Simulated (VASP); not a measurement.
Crystal: SnSeS.

```
Sn Se S
1.0
     3.76020    0.00000    0.00000
    -1.88010    3.25643    0.00000
     0.00000    0.00000    6.36403
Sn Se S
1 1 1
Direct
  0.33333 0.66667 0.00765
  0.00000 0.00000 0.75771
  0.66667 0.33333 0.23464
```

The cell comes from a database or a generator and needn't be the stable form of this composition.

```yaml
Program: VASP 6.6.1
Task: relaxation of cell and atoms
Functional: PBEsol
Potentials_or_basis: VASP PAW PBE potentials, release 64 (Sn_d, Se, S)
Cutoff: 600 eV
k_mesh: 8 × 8 × 4
Occupations: gaussian, width 0.02 eV
Spin: no spin polarisation
```

At the start: pressure -0.7 GPa; volume 25.98 Å³/atom.

**Question.** How do energy, volume and symmetry change on relaxing?

**Answer.** Over 22 steps the energy falls by 3.0 meV/atom and the volume is 24.58 Å³/atom (-5.4 %); space group P3m1 (No. 156, to 0.05 Å).

The path:
| step | energy change (eV) | largest force (eV/Å) | pressure (GPa) | volume (Å³) |
| --- | --- | --- | --- | --- |
| 1 | 0.0000 | 0.0627 | -0.67 | 77.93 |
| 2 | -0.0032 | 0.1401 | 0.31 | 76.72 |
| 3 | -0.0033 | 0.1309 | 0.20 | 76.86 |
| 4 | -0.0044 | 0.0381 | -0.04 | 76.84 |
| 5 | -0.0044 | 0.0341 | -0.04 | 76.84 |
| 6 | -0.0047 | 0.0272 | -0.04 | 76.76 |
| 7 | -0.0053 | 0.0493 | -0.07 | 76.53 |
| 8 | -0.0060 | 0.1405 | -0.16 | 76.06 |
| 9 | -0.0060 | 0.1825 | -0.17 | 75.84 |
| 10 | -0.0061 | 0.1806 | -0.18 | 75.81 |
| 11 | -0.0063 | 0.1774 | -0.15 | 75.72 |
| 12 | -0.0067 | 0.1698 | -0.16 | 75.54 |
| 13 | -0.0074 | 0.1546 | -0.11 | 75.18 |
| 14 | -0.0084 | 0.1259 | -0.04 | 74.46 |
| 15 | -0.0082 | 0.0768 | 0.19 | 73.02 |
| 16 | -0.0087 | 0.0979 | 0.10 | 73.72 |
| 17 | -0.0090 | 0.0504 | -0.01 | 73.79 |
| 18 | -0.0091 | 0.0140 | -0.13 | 73.87 |
| 19 | -0.0091 | 0.0080 | -0.09 | 73.85 |
| 20 | -0.0091 | 0.0022 | -0.04 | 73.79 |
| 21 | -0.0091 | 0.0109 | 0.02 | 73.73 |
| 22 | -0.0091 | 0.0088 | 0.01 | 73.75 |

Final structure:
```
Sn Se S
1.0
     3.73562    0.00000    0.00000
    -1.86781    3.23514    0.00000
     0.00000    0.00000    6.10212
Sn Se S
1 1 1
Direct
  0.33333 0.66667 0.00801
  0.00000 0.00000 0.74522
  0.66667 0.33333 0.24678
```

Caveat: the PAW data sets were made with another functional, which shifts forces and pressure a little; this functional lacks dispersion, which binds the layers, so the pressure and a relaxed spacing across them are unreliable.

The PBEsol cell relaxation behind this (3 atoms in its input) needed 9.9 min of wall time on one MPI rank of Intel Xeon Platinum 8259CL (Skylake/Cascade Lake). Launch command: `mpirun -np 1 vasp_std > vasp.out`. The host was shared with other jobs, which can slow a run.
